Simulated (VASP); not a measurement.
# LuTlS2 (R-3m) in VASP: single point with LDA

Aim: the single point of LuTlS2 with LDA.

Everything below comes from runs of VASP 6.6.1. Logs are shortened: lines on timing, memory, paths and dates and some standing lists are left out, and cuts for length are marked.

### 1 The cell of the first run

It takes space group R-3m (No. 166, trigonal). Conventional cell: a = 3.920 Å, b = 3.920 Å, c = 22.505 Å, α = 90.00°, β = 90.00°, γ = 120.00°. Lu (site symmetry -3m) has 6 S at 2.69 Å within 3.5 Å. Tl (site symmetry -3m) has 6 S at 3.23 Å and 6 Tl at 3.92 Å within 4.2 Å. S (site symmetry 3m) has 3 Lu at 2.69 Å and 3 Tl at 3.23 Å within 3.5 Å.

### 2 Single point, LDA

Input file INCAR:

```
PREC = Accurate
ENCUT = 520
EDIFF = 1E-6
ISMEAR = 0
SIGMA = 0.01
LREAL = F
LASPH = T
NELM = 80
ALGO = Normal
ISIF = 2
LWAVE = F
LCHARG = F
GGA = CA
NBANDS = 33
```

Input file KPOINTS:

```
regular mesh
0
Gamma
  6 6 6
```

Input file POSCAR:

```
LuTlS2
1.0
    1.9599670000      1.1315870000      7.5015770000
   -1.9599670000      1.1315870000      7.5015770000
    0.0000000000     -2.2631740000      7.5015770000
Lu Tl S
1 1 2
Direct
    0.0000000000      0.0000000000      0.0000000000
    0.5000000000      0.5000000000      0.5000000000
    0.7311340000      0.7311340000      0.7311340000
    0.2688660000      0.2688660000      0.2688660000
```

Potentials or basis: VASP PAW PBE potentials, release 64 (Lu, Tl_d, S).

Command:

```
$ cat potpaw_PBE.64/Lu/POTCAR potpaw_PBE.64/Tl_d/POTCAR potpaw_PBE.64/S/POTCAR > POTCAR
$ mpirun -np 1 vasp_std > vasp.out
```

OUTCAR:

```text
PREC = Accurate
   ENCUT = 520
   EDIFF = 1E-6
   ISMEAR = 0
   LREAL = F
   LASPH = T
   NELM = 80
   ISIF = 2
   GGA = CA

 ion  position               nearest neighbor table
   1  0.000  0.000  0.000-   3 2.69   4 2.69   3 2.69   3 2.69   4 2.69   4 2.69
   2  0.500  0.500  0.500-   4 3.23   3 3.23   4 3.23   4 3.23   3 3.23   3 3.23
   3  0.731  0.731  0.731-   1 2.69   1 2.69   1 2.69   2 3.23   2 3.23   2 3.23
   4  0.269  0.269  0.269-   1 2.69   1 2.69   1 2.69   2 3.23   2 3.23   2 3.23

  LATTYP: Found a trigonal (rhomboedric) cell.
 ALAT       =     7.8355355443
 COS(alpha) =     0.8748617308

  Lattice vectors:

 A1 = (   1.9599670000,   1.1315870000,   7.5015770000)
 A2 = (  -1.9599670000,   1.1315870000,   7.5015770000)
 A3 = (   0.0000000000,  -2.2631740000,   7.5015770000)

Analysis of symmetry for initial positions (statically):
=====================================================================
 Subroutine PRICEL returns:
 Original cell was already a primitive cell.

 Routine SETGRP: Setting up the symmetry group for a
 trigonal (rhombohedral) supercell.

 Subroutine GETGRP returns: Found 12 space group operations
 (whereof 12 operations were pure point group operations)
 out of a pool of 12 trial point group operations.

The static configuration has the point symmetry D_3d.

Analysis of symmetry for dynamics (positions and initial velocities):
=====================================================================
 Subroutine PRICEL returns:
 Original cell was already a primitive cell.

 Routine SETGRP: Setting up the symmetry group for a
 trigonal (rhombohedral) supercell.

 Subroutine GETGRP returns: Found 12 space group operations
 (whereof 12 operations were pure point group operations)
 out of a pool of 12 trial point group operations.

The dynamic configuration has the point symmetry D_3d.

 Subroutine INISYM returns: Found 12 space group operations
 (whereof 12 operations are pure point group operations),
 and found     1 'primitive' translations

----------------------------------------------------------------------------------------

                                     Primitive cell

  volume of cell :      99.8253

  direct lattice vectors                    reciprocal lattice vectors
     1.959967000  1.131587000  7.501577000     0.255106336  0.147285774  0.044435101
    -1.959967000  1.131587000  7.501577000    -0.255106336  0.147285774  0.044435101
     0.000000000 -2.263174000  7.501577000     0.000000000 -0.294571547  0.044435101

  length of vectors
     7.835535544  7.835535544  7.835535339     0.297904045  0.297904045  0.297904137

  position of ions in fractional coordinates (direct lattice)
     0.000000000  0.000000000  0.000000000
     0.500000000  0.500000000  0.500000000
     0.731134000  0.731134000  0.731134000
     0.268866000  0.268866000  0.268866000

  ion indices of the primitive-cell ions
   primitive index   ion index
                 1           1
                 2           2
                 3           3
                 4           4

----------------------------------------------------------------------------------------

 KPOINTS: regular mesh

Automatic generation of k-mesh.
 Grid dimensions read from file:
 generate k-points for:    6    6    6

 Generating k-lattice:

  Cartesian coordinates                     Fractional coordinates (reciprocal lattice)
     0.042517723  0.024547629  0.007405850     0.166666667  0.000000000  0.000000000
    -0.042517723  0.024547629  0.007405850     0.000000000  0.166666667  0.000000000
     0.000000000 -0.049095258  0.007405850     0.000000000  0.000000000  0.166666667

  Length of vectors
     0.049650674  0.049650674  0.049650689

  Shift w.r.t. Gamma in fractional coordinates (k-lattice)
     0.000000000  0.000000000  0.000000000

 Subroutine IBZKPT returns following result:
 ===========================================

 Found     32 irreducible k-points:

 Following reciprocal coordinates:
            Coordinates               Weight
  0.000000  0.000000  0.000000      1.000000
  0.166667  0.000000  0.000000      6.000000
  0.333333 -0.000000  0.000000      6.000000
  0.500000 -0.000000  0.000000      3.000000
  0.166667  0.166667  0.000000      6.000000
  0.333333  0.166667  0.000000     12.000000
[... 16 lines left out ...]
  0.500000  0.500000  0.166667      6.000000
 -0.333333  0.500000  0.166667     12.000000
 [... further k-points ...]
   k-points           NKPTS =     32   k-points in BZ     NKDIM =     32   number of bands    NBANDS=     33
   number of dos      NEDOS =    301   number of ions     NIONS =      4
   total plane-waves  NPLWV = 216000
   dimension x,y,z NGX =    60 NGY =   60 NGZ =   60
   dimension x,y,z NGXF=   120 NGYF=  120 NGZF=  120
   ions per type =               1   1   2
   NGX,Y,Z   is equivalent  to a cutoff of  12.73, 12.73, 12.73 a.u.
   NGXF,Y,Z  is equivalent  to a cutoff of  25.46, 25.46, 25.46 a.u.
 SYSTEM =  unknown system
   PREC   = accura    normal or accurate (medium, high low for compatibility)
   ISTART =      0    job   : 0-new  1-cont  2-samecut
   ICHARG =      2    charge: 1-file 2-atom 10-const
   ISPIN  =      1    spin polarized calculation?
   LNONCOLLINEAR =      F non collinear calculations
   LSORBIT =      F    spin-orbit coupling
   LASPH  =      T    aspherical Exc in radial PAW
   ENCUT  =  520.0 eV  38.22 Ry    6.18 a.u.  14.57 14.57 14.57*2*pi/ulx,y,z
   NELM   =     80;   NELMIN=  2; NELMDL= -5     # of ELM steps
   EDIFF  = 0.1E-05   stopping-criterion for ELM
   LREAL  =      F    real-space projection
   EDIFFG = 0.1E-04   stopping-criterion for IOM
   NSW    =      0    number of steps for IOM
   IBRION =     -1    ionic relax: 0-MD 1-quasi-New 2-CG
   NFREE  =      0    steps in history (QN), initial steepest desc. (CG)
   ISIF   =      2    stress and relaxation
   ISYM   =      2    0-nonsym 1-usesym 2-fastsym
   POTIM  = 0.5000    time-step for ionic-motion
   TEBEG  =    0.0;   TEEND  =   0.0 temperature during run
   PSTRESS=    0.0 pullay stress
   NELECT =      50.0000    total number of electrons
   NUPDOWN=      -1.0000    fix difference up-down
   EMIN   =  10.00;   EMAX   =-10.00  energy-range for DOS
   EFERMI =   0.00;   METHOD = LEGACY
   ISMEAR =     0;   SIGMA  =   0.01  broadening in eV -4-tet -1-fermi 0-gaus
   EFERMI_NEDOS =   21; number of points for ismear=-14 and -15
   IALGO  =     38    algorithm
   IMIX   =      4    mixing-type and parameters
     AMIX     =   0.40;   BMIX     =  1.00
     AMIX_MAG =   1.60;   BMIX_MAG =  1.00
  volume/ion in A,a.u.               =      24.96       168.41
  Fermi-wavevector in a.u.,A,eV,Ry     =   1.300124  2.456877 22.998220  1.690321
  Thomas-Fermi vector in A             =   2.431343
   LORBIT       =      0    0 simple, 1 ext, 2 COOP (PROOUT), +10 PAW based schemes
   GGA     = CA    functional components
   LHFCALC =     F    Hartree Fock is set to
   AEXX    =    0.0000 exact exchange contribution
   IVDW    =     0    specifies the selected vdW correction
   LEPSILON=     F    determine dielectric tensor
   LRPA    =     F    only Hartree local field effects (RPA)
 non-spin polarized calculation
 Gauss-broadening in eV      SIGMA  =   0.01
  energy-cutoff  :      520.00
  volume of cell :       99.83
 maximum number of plane-waves:      2716
 NGX is ok and might be reduce to    60
   NGX = 29   NGY = 29   NGZ = 29

 number of electron      49.9999999 magnetization

 Free energy of the ion-electron system (eV)
  ---------------------------------------------------
  ext. energy  EPLUGINS =         0.00000000
  ---------------------------------------------------
  free energy    TOTEN  =       -23.30759070 eV

  energy without entropy =      -23.30759070  energy(sigma->0) =      -23.30759070

 E-fermi :   3.9764     XC(G=0): -10.1999

 val. band max:        3.8170216222   @ k =   0.5000   0.5000   0.5000
 cond. band min:       4.8214485828   @ k =   0.5000   0.5000   0.0000
 fundamental gap:      1.0044269607
 Fermi energy:         3.9764457276

 k-point     1 :       0.0000    0.0000    0.0000
  band No.  band energies     occupation
      1     -51.7889      2.00000
      2     -22.7273      2.00000
      3     -22.6171      2.00000
      4     -22.6171      2.00000
      5      -9.1020      2.00000
      6      -8.0345      2.00000
[... 25 lines left out ...]
     32       9.6881      0.00000
     33       9.9904      0.00000

 k-point     2 :       0.1667    0.0000    0.0000
  band No.  band energies     occupation
      1     -51.7879      2.00000
      2     -22.7195      2.00000
      3     -22.6550      2.00000
      4     -22.6253      2.00000
      5      -8.8762      2.00000
      6      -8.0909      2.00000
[... 25 lines left out ...]
     32       9.8550      0.00000
     33      10.3248      0.00000

 k-point     3 :       0.3333   -0.0000    0.0000
  band No.  band energies     occupation
      1     -51.7861      2.00000
      2     -22.7304      2.00000
      3     -22.7027      2.00000
      4     -22.6416      2.00000
      5      -8.4111      2.00000
      6      -8.1453      2.00000
[... 25 lines left out ...]
     32       9.5839      0.00000
     33      10.1166      0.00000

 k-point     4 :       0.5000   -0.0000    0.0000
  band No.  band energies     occupation
      1     -51.7851      2.00000
      2     -22.7667      2.00000
      3     -22.6951      2.00000
      4     -22.6498      2.00000
      5      -8.1924      2.00000
      6      -8.1445      2.00000
[... 25 lines left out ...]
     32       8.8090      0.00000
     33      10.8585      0.00000

 k-point     5 :       0.1667    0.1667    0.0000
  band No.  band energies     occupation
      1     -51.7879      2.00000
      2     -22.7195      2.00000
      3     -22.6550      2.00000
      4     -22.6253      2.00000
      5      -8.8647      2.00000
      6      -8.1107      2.00000
[... 604 lines left out ...]
 k-point    22 :      -0.1667    0.3333    0.1667
  band No.  band energies     occupation
      1     -51.7851      2.00000
      2     -22.7469      2.00000
      3     -22.6956      2.00000
      4     -22.6695      2.00000
      5      -8.2317      2.00000
      6      -8.0916      2.00000
[... 25 lines left out ...]
     32      10.0324      0.00000
     33      10.5001      0.00000

 k-point    23 :       0.5000    0.5000    0.1667
  band No.  band energies     occupation
      1     -51.7861      2.00000
      2     -22.7304      2.00000
      3     -22.7027      2.00000
      4     -22.6416      2.00000
      5      -8.4250      2.00000
      6      -8.1115      2.00000
[... 25 lines left out ...]
     32       9.8234      0.00000
     33      10.2236      0.00000

 k-point    24 :      -0.3333    0.5000    0.1667
  band No.  band energies     occupation
      1     -51.7851      2.00000
      2     -22.7469      2.00000
      3     -22.6956      2.00000
      4     -22.6695      2.00000
      5      -8.2711      2.00000
      6      -8.0435      2.00000
[... 25 lines left out ...]
     32      10.5667      0.00000
     33      10.9302      0.00000

 [... further k-points ...]

------------------------ aborting loop because EDIFF is reached ----------------------------------------

  FORCE on cell =-STRESS in cart. coord.  units (eV):
  Direction    XX          YY          ZZ          XY          YZ          ZX
  --------------------------------------------------------------------------------------
  -------------------------------------------------------------------------------------
  Total       -2.1764315     -2.1764297     -2.3949799     -0.0000000     -0.0000000      0.0000000
  in kB      -34.9313244    -34.9312951    -38.4389870     -0.0000000     -0.0000000      0.0000000
  external PRESSURE =     -36.1005355 kB  Pullay stress =       0.0000000 kB

 VOLUME and BASIS-vectors are now :
 -----------------------------------------------------------------------------
  energy-cutoff  :      520.00
  volume of cell :       99.83
      direct lattice vectors                 reciprocal lattice vectors
     1.959967000  1.131587000  7.501577000     0.255106336  0.147285774  0.044435101
    -1.959967000  1.131587000  7.501577000    -0.255106336  0.147285774  0.044435101
     0.000000000 -2.263174000  7.501577000     0.000000000 -0.294571547  0.044435101

 POSITION                                       TOTAL-FORCE (eV/Angst)
 -----------------------------------------------------------------------------------
      0.00000      0.00000      0.00000         0.000000     -0.000000     -0.000000
      0.00000      0.00000     11.25237         0.000000     -0.000000      0.000000
      0.00000      0.00000     16.45397         0.000000     -0.000000      0.016657
      0.00000      0.00000      6.05076         0.000000      0.000000     -0.016657
 -----------------------------------------------------------------------------------
    total drift:                                0.000000      0.000000      0.000000

  FREE ENERGIE OF THE ION-ELECTRON SYSTEM (eV)
  ---------------------------------------------------
  free  energy   TOTEN  =       -23.3075907023 eV

  energy  without entropy=      -23.3075907023  energy(sigma->0) =      -23.30759070
```

Wall time 5.6 min (1 thread of Intel Xeon Platinum 8259CL at 2.50GHz (Skylake/Cascade Lake), shared host); peak memory 0.42 GiB.

What came out:

```
Free energy            : -23.3076 eV
Pressure               : -3.6 GPa
Largest force          : 0.017 eV/Å
Band gap on the k mesh : 1.00 eV (least direct gap 2.23 eV)
```

Forces in eV/Å, atoms in the order of the input:
```
Lu   0.000  0.000  0.000
Tl   0.000  0.000  0.000
S    0.000  0.000  0.017
S    0.000  0.000 -0.017
```

Caveat: the cell stands under tension; the PAW data sets were made with another functional, which shifts forces and pressure a little; spin-orbit coupling is left out, which moves the levels of the heavy elements. A k mesh can miss the band edges.
